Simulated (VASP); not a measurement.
# Si: formation energy of a vacancy on the Si site

Aim: the formation energy and local structure of a vacancy on the Si site in Si.

Method: PBEsol; plane waves and PAW (Si), in the first sound run; inputs show where later runs differ, in VASP 6.6.1.

**Measured values to reproduce.**

“Enhanced near-infrared absorber: two-step fabricated structured black silicon and its device application” (2018, pmc:6179974) reports for Si, diamond cubic, by absorptance spectroscopy with Tauc analysis (unstructured n-type silicon wafer, reference for black silicon, 300 K): band gap (indirect optical gap from Tauc plot of Kubelka-Munk function) 1.12 eV [Extrapolated Tauc tangent of Kubelka-Munk function at room temperature; phonon-assisted …].

## 1. The host crystal

It takes space group Fd-3m (No. 227, cubic). Conventional cell: a = 5.430 Å, b = 5.430 Å, c = 5.430 Å, α = 90.00°, β = 90.00°, γ = 90.00°. Nearest to Si lie 4 Si at 2.35 Å.

As a file:

```xyz
2
Lattice="0.0000 2.7150 2.7150 2.7150 0.0000 2.7150 2.7150 2.7150 0.0000" Properties=species:S:1:pos:R:3 pbc="T T T"
Si    0.0000    0.0000    0.0000
Si    1.3575    1.3575    1.3575
```

## 2. Relaxing the host crystal

The later steps need the crystal at this functional's own lattice; a raised cutoff keeps the stress reliable while the cell changes.

Input file INCAR:

```
SYSTEM = Si
PREC = Accurate
ENCUT = 350
EDIFF = 1E-06
NELM = 120
ISMEAR = 0
SIGMA = 0.05
LREAL = .FALSE.
ALGO = Normal
GGA = PS
NBANDS = 10
LORBIT = 11
LWAVE = .FALSE.
LCHARG = .FALSE.
IBRION = 2
NSW = 40
ISIF = 3
EDIFFG = -0.02
POTIM = 0.4
```

Input file POSCAR:

```
Si
1.0
    0.0000000000      2.7150000000      2.7150000000
    2.7150000000      0.0000000000      2.7150000000
    2.7150000000      2.7150000000      0.0000000000
Si
2
Direct
    0.0000000000      0.0000000000      0.0000000000
    0.2500000000      0.2500000000      0.2500000000
```

Input file KPOINTS:

```
Automatic mesh
0
Gamma
5 5 5
0 0 0
```

Potentials, in the order of the species: Si (PBE family, release 64).

Launch:

```sh
export OMP_NUM_THREADS=5
mpirun -np 1 vasp_std
```

What it wrote:

```text
[banner, memory and clock lines left out]
running    1 mpi-ranks, on    1 nodes
 distrk:  each k-point on    1 cores,    1 groups
 distr:  one band on    1 cores,    1 groups
 Offloading initialized ...    1 GPUs detected
 POSCAR found type information on POSCAR Si
 POSCAR found :  1 types and       2 ions
|                                                                             |
|               ----> ADVICE to this user running VASP <----                  |
|                                                                             |
|     You enforced a specific xc type in the INCAR file but a different       |
|     [... a line on the potential file left out ...]
|     I HOPE YOU KNOW WHAT YOU ARE DOING!                                     |
|                                                                             |

 LDA part: xc-table for (Slater+PW92), standard interpolation
 POSCAR, INCAR and KPOINTS ok, starting setup
 FFT: planning ... GRIDC
 FFT: planning ... GRID_SOFT
 FFT: planning ... GRID
 WAVECAR not read
 entering main loop
       N       E                     dE             d eps       ncg     rms          rms(c)
DAV:   1     0.230247353881E+01    0.23025E+01   -0.26129E+03   200   0.454E+02
DAV:   2    -0.113065655986E+02   -0.13609E+02   -0.13170E+02   260   0.746E+01
DAV:   3    -0.116562896882E+02   -0.34972E+00   -0.34924E+00   268   0.107E+01
DAV:   4    -0.116587025503E+02   -0.24129E-02   -0.24123E-02   242   0.110E+00
DAV:   5    -0.116587247695E+02   -0.22219E-04   -0.22219E-04   254   0.900E-02    0.503E+00
DAV:   6    -0.114964546875E+02    0.16227E+00   -0.92984E-02   228   0.130E+00    0.302E+00
DAV:   7    -0.114223553799E+02    0.74099E-01   -0.16502E-01   232   0.182E+00    0.193E-01
DAV:   8    -0.114230140801E+02   -0.65870E-03   -0.54436E-03   228   0.446E-01    0.774E-02
DAV:   9    -0.114230798201E+02   -0.65740E-04   -0.91014E-05   272   0.650E-02    0.545E-02
DAV:  10    -0.114230925598E+02   -0.12740E-04   -0.11503E-05   234   0.202E-02    0.918E-03
DAV:  11    -0.114230921544E+02    0.40541E-06   -0.44670E-07   162   0.359E-03
   1 F= -.11423092E+02 E0= -.11423092E+02  d E =-.114231E+02
 curvature:   0.00 expect dE= 0.000E+00 dE for cont linesearch  0.000E+00
 trial: gam= 0.00000 g(F)=  0.148E-46 g(S)=  0.839E-03 ort = 0.000E+00 (trialstep = 0.100E+01)
 search vector abs. value=  0.839E-03
 bond charge predicted
       N       E                     dE             d eps       ncg     rms          rms(c)
DAV:   1    -0.114236329498E+02   -0.54039E-03   -0.10154E-02   210   0.465E-01    0.959E-02
DAV:   2    -0.114234395530E+02    0.19340E-03   -0.19163E-04   218   0.752E-02    0.592E-02
DAV:   3    -0.114233410570E+02    0.98496E-04   -0.20119E-04   212   0.597E-02    0.173E-02
DAV:   4    -0.114233407236E+02    0.33334E-06   -0.28641E-06   214   0.117E-02
   2 F= -.11423341E+02 E0= -.11423341E+02  d E =-.248569E-03
 trial-energy change:   -0.000249  1 .order   -0.000260   -0.000839    0.000319
 step:   0.7125(harm=  0.7246)  dis= 0.00000  next Energy=   -11.423387 (dE=-0.295E-03)
 bond charge predicted
       N       E                     dE             d eps       ncg     rms          rms(c)
DAV:   1    -0.114234082405E+02   -0.67184E-04   -0.83994E-04   208   0.134E-01    0.247E-02
DAV:   2    -0.114233929335E+02    0.15307E-04   -0.15485E-05   222   0.215E-02    0.152E-02
DAV:   3    -0.114233860198E+02    0.69136E-05   -0.16314E-05   218   0.170E-02    0.520E-03
DAV:   4    -0.114233861318E+02   -0.11195E-06   -0.21166E-07   118   0.331E-03
   3 F= -.11423386E+02 E0= -.11423386E+02  d E =-.293977E-03
 curvature:  -0.36 expect dE=-0.167E-07 dE for cont linesearch -0.167E-07
 trial: gam=-0.00737 g(F)=  0.240E-47 g(S)=  0.463E-07 ort = 0.623E-05 (trialstep = 0.942E+00)
 search vector abs. value=  0.103E-09
 reached required accuracy - stopping structural energy minimisation
```

Run time: 19 s. Hardware: 1 × NVIDIA H100 80GB HBM3, 81559 MiB with 1 MPI rank of AMD EPYC 7R13 (Zen 3), card shared with another run, shared host; peak memory 1.7 GiB.

The logs omit lines about the potential files and the build; timing stands in the text.

Parts of OUTCAR (step 2):

```text
ion  position               nearest neighbor table
   1  0.000  0.000  0.000-   2 2.35   2 2.35   2 2.35   2 2.35
   2  0.250  0.250  0.250-   1 2.35   1 2.35   1 2.35   1 2.35

  LATTYP: Found a face centered cubic cell.
 ALAT       =     5.4300000000

 Subroutine GETGRP returns: Found 48 space group operations
 (whereof 24 operations were pure point group operations)

The static configuration has the point symmetry T_d .
 The point group associated with its full space group is O_h .

 Found     10 irreducible k-points:

   k-points           NKPTS =     10   k-points in BZ     NKDIM =     10   number of bands    NBANDS=     10

   dimension x,y,z NGX =    24 NGY =   24 NGZ =   24
   dimension x,y,z NGXF=    48 NGYF=   48 NGZF=   48

   ENCUT  =  350.0 eV  25.72 Ry    5.07 a.u.   5.86  5.86  5.86*2*pi/ulx,y,z

   NELECT =       8.0000    total number of electrons

 k-points in reciprocal lattice and weights: Automatic mesh
   0.00000000  0.00000000  0.00000000       0.008
   0.20000000  0.00000000  0.00000000       0.064
   0.40000000  0.00000000  0.00000000       0.064
   0.20000000  0.20000000  0.00000000       0.048
   0.40000000  0.20000000  0.00000000       0.192
  -0.40000000  0.20000000  0.00000000       0.192
  -0.20000000  0.20000000  0.00000000       0.096
   0.40000000  0.40000000  0.00000000       0.048
  -0.40000000  0.40000000  0.00000000       0.096
  -0.40000000  0.40000000  0.20000000       0.192

 average (electrostatic) potential at core
       1 -83.0575       2 -83.0575

 E-fermi :   5.9847

 k-point     1 :       0.0000    0.0000    0.0000
  band No.  band energies     occupation
      1      -6.2001      2.00000
      2       5.7645      2.00000
      3       5.7645      2.00000
      4       5.7645      2.00000
      5       8.2712      0.00000
      6       8.2712      0.00000
      7       8.2712      0.00000
      8       9.0357      0.00000
      9      13.4431      0.00000
    ...

 k-point     2 :       0.2000    0.0000    0.0000
  band No.  band energies     occupation
      1      -5.6824      2.00000
      2       2.7366      2.00000
      3       5.1805      2.00000
      4       5.1805      2.00000
      5       7.9000      0.00000
      6       9.0734      0.00000
      7       9.0734      0.00000
      8      11.7209      0.00000
      9      12.7435      0.00000
    ...

 k-point     3 :       0.4000    0.0000    0.0000
  band No.  band energies     occupation
      1      -4.3158      2.00000
      2      -0.5332      2.00000
      3       4.6337      2.00000
      4       4.6337      2.00000
      5       7.2916      0.00000
      6       9.1089      0.00000
      7       9.1089      0.00000
      8      13.3819      0.00000
      9      14.6812      0.00000
    ...

  Total        0.0008941      0.0008941      0.0008941     -0.0000000     -0.0000000     -0.0000000
  in kB        0.0356106      0.0356106      0.0356106     -0.0000000     -0.0000000     -0.0000000
  external PRESSURE =       0.0356106 kB  Pullay stress =       0.0000000 kB

  energy-cutoff  :      350.00
  volume of cell :       40.22
      direct lattice vectors                 reciprocal lattice vectors
     0.000000000  2.719493006  2.719493006    -0.183857800  0.183857800  0.183857800
     2.719493006  0.000000000  2.719493006     0.183857800 -0.183857800  0.183857800
     2.719493006  2.719493006  0.000000000     0.183857800  0.183857800 -0.183857800

 POSITION                                       TOTAL-FORCE (eV/Angst)
 -----------------------------------------------------------------------------------
      0.00000      0.00000      0.00000         0.000000      0.000000      0.000000
      1.35975      1.35975      1.35975        -0.000000     -0.000000     -0.000000
 -----------------------------------------------------------------------------------
    total drift:                               -0.000000     -0.000000      0.000000

  FREE ENERGIE OF THE ION-ELECTRON SYSTEM (eV)
  ---------------------------------------------------
  free  energy   TOTEN  =       -11.4233861318 eV

  energy  without entropy=      -11.4233861318  energy(sigma->0) =      -11.42338613

 reached required accuracy - stopping structural energy minimisation

 total charge
# of ion       s       p       d       tot
------------------------------------------
    1        0.746   0.945   0.000   1.691
    2        0.746   0.945   0.000   1.691
--------------------------------------------------
tot          1.493   1.889   0.000   3.382

[... 3 further parts left out ...]
```

The gap is read on the k-mesh alone, so it is an upper bound where the band edges lie off the mesh. The PAW data sets were made with PBE, which is usual practice but a small mismatch for other functionals. The run keeps the 48 symmetry operations of its start, so it cannot find a distortion of lower symmetry.

Relaxation path:

```csv
step,energy less that of the first step (eV),largest force (eV/Å),pressure (GPa),volume (Å³)
1,0.0000,0.0000,0.48,40.03
2,-0.0002,0.0000,-0.18,40.31
3,-0.0003,0.0000,0.00,40.22
```

```
conventional cell, symmetrised  before  after  change
                         a (Å)   5.430  5.439  +0.2 %
                         b (Å)   5.430  5.439  +0.2 %
                         c (Å)   5.430  5.439  +0.2 %
              volume (Å³/atom)   20.01  20.11  +0.5 %
```

Final coordinates:

```xyz
2
Lattice="0.0000 2.7195 2.7195 2.7195 0.0000 2.7195 2.7195 2.7195 0.0000" Properties=species:S:1:pos:R:3 pbc="T T T"
Si    0.0000    0.0000    0.0000
Si    1.3597    1.3597    1.3597
```

A gap read on the k-mesh alone can miss the band edges.

This step gave:

* electronic cycles: 19
* electrons: 8
* free energy (TOTEN): -11.42 eV
* Fermi energy: 5.985 eV
* labelled metallic, from the levels on this mesh: no
* gap on the k-mesh: 0.4649 eV
* least direct gap on the k-mesh: 2.507 eV

The run ended after 3 ionic steps, 0.000 eV below its first step, once forces and stress met EDIFFG = -0.02.

[end of part 1 of 6]

[Lines on the potential files, build, host, timing and source positions are cut from VASP's logs without a mark.]

[Logs are printed without paths, hosts, clocks, repeated set-up lines and the standing remarks that a program may print on its own settings, such as how far it seeks lower states.]

[Hosts, paths, dates, database ids (printed as entryN), source tags and the programs' standing remarks are cut or masked in the printed files.]

[In band tables of VASP the shares of atoms and orbitals are scaled to a sum of 1 inside the atoms' spheres.]

[Runs that stopped without an error message from VASP are left out.]
